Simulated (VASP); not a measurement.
# Y3PbC (Pm-3m) in VASP: notebook

Y3PbC is run at these levels: LDA; tasks: single point, relaxation of volume and atoms at fixed shape.

Everything below comes from runs of VASP 6.6.1. Logs are shortened: lines on timing, memory, paths and dates and some standing lists are left out, and cuts for length are marked.

### Step 1. The cell of the first run

It takes space group Pm-3m (No. 221, cubic). The conventional cell has a = 4.782 Å, b = 4.782 Å, c = 4.782 Å, α = 90.00°, β = 90.00°, γ = 90.00°. Within 3.2 Å of Y (site symmetry 4/mmm) lie 2 C at 2.39 Å. Within 4.4 Å of Pb (site symmetry m-3m) lie 12 Y at 3.38 Å and 8 C at 4.14 Å. C (site symmetry m-3m) has 6 Y at 2.39 Å within 3.2 Å.

### Step 2. Single point, LDA

File INCAR:

```
SYSTEM = Y3PbC
PREC = Accurate
ENCUT = 520
EDIFF = 1E-6
ISMEAR = 1
SIGMA = 0.1
LREAL = .False.
LASPH = .True.
NELM = 60
ALGO = Normal
ISIF = 2
LWAVE = .False.
LCHARG = .False.
GGA = CA
NBANDS = 34
```

File KPOINTS:

```
regular mesh
0
Gamma
  6 6 6
  0 0 0
```

File POSCAR:

```
Y3PbC
1.0
    4.7819759353      0.0000000000      0.0000000000
    0.0000000000      4.7819759353      0.0000000000
    0.0000000000      0.0000000000      4.7819759353
Y Pb C
3 1 1
Direct
    0.5000000000      0.0000000000      0.5000000000
    0.0000000000      0.5000000000      0.5000000000
    0.5000000000      0.5000000000      0.0000000000
    0.0000000000      0.0000000000      0.0000000000
    0.5000000000      0.5000000000      0.5000000000
```

Potentials or basis: VASP PAW LDA potentials, release 64 (Y_sv, Pb_d, C).

Launch:

```sh
$ cat potpaw_LDA.64/Y_sv/POTCAR potpaw_LDA.64/Pb_d/POTCAR potpaw_LDA.64/C/POTCAR > POTCAR
$ mpirun -np 1 vasp_std > vasp.out
```

OUTCAR:

```text
SYSTEM = Y3PbC
   PREC = Accurate
   ENCUT = 520
   EDIFF = 1E-6
   ISMEAR = 1
   LREAL = .False.
   LASPH = .True.
   NELM = 60
   ISIF = 2
   GGA = CA

 ion  position               nearest neighbor table
   1  0.500  0.000  0.500-   5 2.39   5 2.39   4 3.38   2 3.38   3 3.38   4 3.38   2 3.38   3 3.38
                             3 3.38   3 3.38   2 3.38   4 3.38   4 3.38   2 3.38
   2  0.000  0.500  0.500-   5 2.39   5 2.39   4 3.38   1 3.38   3 3.38   4 3.38   1 3.38   4 3.38
                             4 3.38   1 3.38   3 3.38   3 3.38   3 3.38   1 3.38
   3  0.500  0.500  0.000-   5 2.39   5 2.39   4 3.38   1 3.38   1 3.38   2 3.38   2 3.38   1 3.38
                             4 3.38   1 3.38   2 3.38   4 3.38   2 3.38   4 3.38
   4  0.000  0.000  0.000-   1 3.38   2 3.38   3 3.38   1 3.38   2 3.38   2 3.38   3 3.38   2 3.38
                             1 3.38   3 3.38   1 3.38   3 3.38
   5  0.500  0.500  0.500-   1 2.39   2 2.39   3 2.39   3 2.39   1 2.39   2 2.39

  LATTYP: Found a simple cubic cell.
 ALAT       =     4.7819759353

  Lattice vectors:

 A1 = (   4.7819759353,   0.0000000000,   0.0000000000)
 A2 = (   0.0000000000,   4.7819759353,   0.0000000000)
 A3 = (   0.0000000000,   0.0000000000,   4.7819759353)

Analysis of symmetry for initial positions (statically):
=====================================================================
 Subroutine PRICEL returns:
 Original cell was already a primitive cell.

 Routine SETGRP: Setting up the symmetry group for a
 simple cubic supercell.

 Subroutine GETGRP returns: Found 48 space group operations
 (whereof 48 operations were pure point group operations)
 out of a pool of 48 trial point group operations.

The static configuration has the point symmetry O_h .

Analysis of symmetry for dynamics (positions and initial velocities):
=====================================================================
 Subroutine PRICEL returns:
 Original cell was already a primitive cell.

 Routine SETGRP: Setting up the symmetry group for a
 simple cubic supercell.

 Subroutine GETGRP returns: Found 48 space group operations
 (whereof 48 operations were pure point group operations)
 out of a pool of 48 trial point group operations.

The dynamic configuration has the point symmetry O_h .

 Subroutine INISYM returns: Found 48 space group operations
 (whereof 48 operations are pure point group operations),
 and found     1 'primitive' translations

----------------------------------------------------------------------------------------

                                     Primitive cell

  volume of cell :     109.3508

  direct lattice vectors                    reciprocal lattice vectors
     4.781975935  0.000000000  0.000000000     0.209118576  0.000000000  0.000000000
     0.000000000  4.781975935  0.000000000     0.000000000  0.209118576  0.000000000
     0.000000000  0.000000000  4.781975935     0.000000000  0.000000000  0.209118576

  length of vectors
     4.781975935  4.781975935  4.781975935     0.209118576  0.209118576  0.209118576

  position of ions in fractional coordinates (direct lattice)
     0.500000000  0.000000000  0.500000000
     0.000000000  0.500000000  0.500000000
     0.500000000  0.500000000  0.000000000
     0.000000000  0.000000000  0.000000000
     0.500000000  0.500000000  0.500000000

  ion indices of the primitive-cell ions
   primitive index   ion index
                 1           1
                 2           2
                 3           3
                 4           4
                 5           5

----------------------------------------------------------------------------------------

 KPOINTS: regular mesh

Automatic generation of k-mesh.
 Grid dimensions read from file:
 generate k-points for:    6    6    6

 Generating k-lattice:

  Cartesian coordinates                     Fractional coordinates (reciprocal lattice)
     0.034853096  0.000000000  0.000000000     0.166666667  0.000000000  0.000000000
     0.000000000  0.034853096  0.000000000     0.000000000  0.166666667  0.000000000
     0.000000000  0.000000000  0.034853096     0.000000000  0.000000000  0.166666667

  Length of vectors
     0.034853096  0.034853096  0.034853096

  Shift w.r.t. Gamma in fractional coordinates (k-lattice)
     0.000000000  0.000000000  0.000000000

 Subroutine IBZKPT returns following result:
 ===========================================

 Found     20 irreducible k-points:

 Following reciprocal coordinates:
            Coordinates               Weight
  0.000000  0.000000  0.000000      1.000000
  0.166667  0.000000  0.000000      6.000000
  0.333333  0.000000  0.000000      6.000000
  0.500000  0.000000  0.000000      3.000000
  0.166667  0.166667  0.000000     12.000000
  0.333333  0.166667  0.000000     24.000000
[... 12 lines left out ...]
  0.500000  0.500000  0.333333      6.000000
  0.500000  0.500000  0.500000      1.000000
   k-points           NKPTS =     20   k-points in BZ     NKDIM =     20   number of bands    NBANDS=     34
   number of dos      NEDOS =    301   number of ions     NIONS =      5
   total plane-waves  NPLWV =  46656
   dimension x,y,z NGX =    36 NGY =   36 NGZ =   36
   dimension x,y,z NGXF=    72 NGYF=   72 NGZF=   72
   ions per type =               3   1   1
   NGX,Y,Z   is equivalent  to a cutoff of  12.52, 12.52, 12.52 a.u.
   NGXF,Y,Z  is equivalent  to a cutoff of  25.03, 25.03, 25.03 a.u.
 SYSTEM =  Y3PbC
   PREC   = accura    normal or accurate (medium, high low for compatibility)
   ISTART =      0    job   : 0-new  1-cont  2-samecut
   ICHARG =      2    charge: 1-file 2-atom 10-const
   ISPIN  =      1    spin polarized calculation?
   LNONCOLLINEAR =      F non collinear calculations
   LSORBIT =      F    spin-orbit coupling
   LASPH  =      T    aspherical Exc in radial PAW
   ENCUT  =  520.0 eV  38.22 Ry    6.18 a.u.   8.89  8.89  8.89*2*pi/ulx,y,z
   NELM   =     60;   NELMIN=  2; NELMDL= -5     # of ELM steps
   EDIFF  = 0.1E-05   stopping-criterion for ELM
   LREAL  =      F    real-space projection
   EDIFFG = 0.1E-04   stopping-criterion for IOM
   NSW    =      0    number of steps for IOM
   IBRION =     -1    ionic relax: 0-MD 1-quasi-New 2-CG
   NFREE  =      0    steps in history (QN), initial steepest desc. (CG)
   ISIF   =      2    stress and relaxation
   ISYM   =      2    0-nonsym 1-usesym 2-fastsym
   POTIM  = 0.5000    time-step for ionic-motion
   TEBEG  =    0.0;   TEEND  =   0.0 temperature during run
   PSTRESS=    0.0 pullay stress
   NELECT =      51.0000    total number of electrons
   NUPDOWN=      -1.0000    fix difference up-down
   EMIN   =  10.00;   EMAX   =-10.00  energy-range for DOS
   EFERMI =   0.00;   METHOD = LEGACY
   ISMEAR =     1;   SIGMA  =   0.10  broadening in eV -4-tet -1-fermi 0-gaus
   EFERMI_NEDOS =   21; number of points for ismear=-14 and -15
   IALGO  =     38    algorithm
   IMIX   =      4    mixing-type and parameters
     AMIX     =   0.40;   BMIX     =  1.00
     AMIX_MAG =   1.60;   BMIX_MAG =  1.00
  volume/ion in A,a.u.               =      21.87       147.59
  Fermi-wavevector in a.u.,A,eV,Ry     =   1.269572  2.399144 21.930065  1.611814
  Thomas-Fermi vector in A             =   2.402606
   LORBIT       =      0    0 simple, 1 ext, 2 COOP (PROOUT), +10 PAW based schemes
   GGA     = CA    functional components
   LHFCALC =     F    Hartree Fock is set to
   AEXX    =    0.0000 exact exchange contribution
   IVDW    =     0    specifies the selected vdW correction
   LEPSILON=     F    determine dielectric tensor
   LRPA    =     F    only Hartree local field effects (RPA)
 non-spin polarized calculation
 Methfessel and Paxton  Order N= 1 SIGMA  =   0.10
  energy-cutoff  :      520.00
  volume of cell :      109.35
 maximum number of plane-waves:      3016
 NGX is ok and might be reduce to    36
   NGX = 17   NGY = 17   NGZ = 17

 number of electron      51.0000012 magnetization

 Free energy of the ion-electron system (eV)
  ---------------------------------------------------
  ext. energy  EPLUGINS =         0.00000000
  ---------------------------------------------------
  free energy    TOTEN  =       -38.52163937 eV

  energy without entropy =      -38.51954947  energy(sigma->0) =      -38.52094274

 E-fermi :   5.5958     XC(G=0): -10.8859

 val. band max:        5.5904323396   @ k =   0.1667   0.0000   0.0000
 cond. band min:       5.7213877047   @ k =   0.5000   0.1667   0.0000
 fundamental gap:      0.1309553651
 Fermi energy:         5.5957527542

 k-point     1 :       0.0000    0.0000    0.0000
  band No.  band energies     occupation
      1     -36.5748      2.00000
      2     -36.4260      2.00000
      3     -36.4260      2.00000
      4     -17.0908      2.00000
      5     -17.0908      2.00000
      6     -17.0908      2.00000
[... 26 lines left out ...]
     33       8.5944      0.00000
     34       8.5944      0.00000

 k-point     2 :       0.1667    0.0000    0.0000
  band No.  band energies     occupation
      1     -36.5660      2.00000
      2     -36.4348      2.00000
      3     -36.4259      2.00000
      4     -17.0648      2.00000
      5     -17.0648      2.00000
      6     -17.0560      2.00000
[... 26 lines left out ...]
     33       8.9637      0.00000
     34       8.9637      0.00000

 k-point     3 :       0.3333    0.0000    0.0000
  band No.  band energies     occupation
      1     -36.5433      2.00000
      2     -36.4575      2.00000
      3     -36.4257      2.00000
      4     -17.0013      2.00000
      5     -17.0013      2.00000
      6     -16.9576      2.00000
[... 26 lines left out ...]
     33       9.2618      0.00000
     34       9.7068      0.00000

 k-point     4 :       0.5000    0.0000    0.0000
  band No.  band energies     occupation
      1     -36.5252      2.00000
      2     -36.4756      2.00000
      3     -36.4256      2.00000
      4     -16.9579      2.00000
      5     -16.9579      2.00000
      6     -16.8601      2.00000
[... 26 lines left out ...]
     33       8.4342      0.00000
     34       9.7503      0.00000

 k-point     5 :       0.1667    0.1667    0.0000
  band No.  band energies     occupation
      1     -36.5577      2.00000
      2     -36.4384      2.00000
      3     -36.4305      2.00000
      4     -17.0916      2.00000
      5     -17.0383      2.00000
      6     -16.9802      2.00000
[... 473 lines left out ...]
 k-point    18 :       0.5000    0.3333    0.3333
  band No.  band energies     occupation
      1     -36.4872      2.00000
      2     -36.4748      2.00000
      3     -36.4623      2.00000
      4     -17.3047      2.00000
      5     -17.0459      2.00000
      6     -17.0246      2.00000
[... 26 lines left out ...]
     33       9.0776      0.00000
     34       9.2421      0.00000

 k-point    19 :       0.5000    0.5000    0.3333
  band No.  band energies     occupation
      1     -36.4747      2.00000
      2     -36.4746      2.00000
      3     -36.4746      2.00000
      4     -17.3591      2.00000
      5     -17.0754      2.00000
      6     -17.0324      2.00000
[... 26 lines left out ...]
     33       9.0494      0.00000
     34       9.3237      0.00000

 k-point    20 :       0.5000    0.5000    0.5000
  band No.  band energies     occupation
      1     -36.4745      2.00000
      2     -36.4745      2.00000
      3     -36.4745      2.00000
      4     -17.4229      2.00000
      5     -17.0721      2.00000
      6     -17.0721      2.00000
[... 26 lines left out ...]
     33       9.2914      0.00000
     34       9.2914      0.00000

------------------------ aborting loop because EDIFF is reached ----------------------------------------

  FORCE on cell =-STRESS in cart. coord.  units (eV):
  Direction    XX          YY          ZZ          XY          YZ          ZX
  --------------------------------------------------------------------------------------
  -------------------------------------------------------------------------------------
  Total        1.3358013      1.3358013      1.3358013     -0.0000000      0.0000000     -0.0000000
  in kB       19.5717776     19.5717776     19.5717776     -0.0000000      0.0000000     -0.0000000
  external PRESSURE =      19.5717776 kB  Pullay stress =       0.0000000 kB

 VOLUME and BASIS-vectors are now :
 -----------------------------------------------------------------------------
  energy-cutoff  :      520.00
  volume of cell :      109.35
      direct lattice vectors                 reciprocal lattice vectors
     4.781975935  0.000000000  0.000000000     0.209118576  0.000000000  0.000000000
     0.000000000  4.781975935  0.000000000     0.000000000  0.209118576  0.000000000
     0.000000000  0.000000000  4.781975935     0.000000000  0.000000000  0.209118576

 POSITION                                       TOTAL-FORCE (eV/Angst)
 -----------------------------------------------------------------------------------
      2.39099      0.00000      2.39099         0.000000      0.000000      0.000000
      0.00000      2.39099      2.39099         0.000000      0.000000      0.000000
      2.39099      2.39099      0.00000         0.000000      0.000000      0.000000
      0.00000      0.00000      0.00000         0.000000      0.000000      0.000000
      2.39099      2.39099      2.39099         0.000000      0.000000      0.000000
 -----------------------------------------------------------------------------------
    total drift:                                0.000000      0.000000      0.000000

  FREE ENERGIE OF THE ION-ELECTRON SYSTEM (eV)
  ---------------------------------------------------
  free  energy   TOTEN  =       -38.5216393692 eV

  energy  without entropy=      -38.5195494702  energy(sigma->0) =      -38.52094274
```

Run time: 43 s. Hardware: 1 thread of AMD EPYC 9R45 (Zen 5), shared host; peak memory 0.19 GiB.

What came out:

- Free energy: -38.5216 eV
- Pressure: 2.0 GPa
- Band gap on the k mesh: zero (an odd number of electrons rules out a gap without spin polarisation)

Levels at points of the mesh, in eV from the Fermi level:
```csv
k point,band 22,band 23,band 24,band 25,band 26,band 27,band 28,band 29
"(0.00, 0.00, 0.00)",-0.99,-0.99,-0.99,-0.70,-0.70,-0.70,0.65,0.65
"(0.50, 0.00, 0.00)",-1.68,-1.68,-1.29,-1.29,-0.31,0.25,1.34,1.89
"(0.50, 0.50, 0.00)",-2.32,-2.32,-2.06,-1.94,1.27,1.27,1.29,1.29
"(0.50, 0.50, 0.50)",-4.04,-1.70,-1.70,-1.70,0.94,0.94,0.94,1.49
```

Caveat: spin-orbit coupling is left out, which moves the levels of the heavy elements.

(Part 1 of 2 ends here.)

The gap in the log of VASP goes by the Fermi energy; the results here count the filled bands.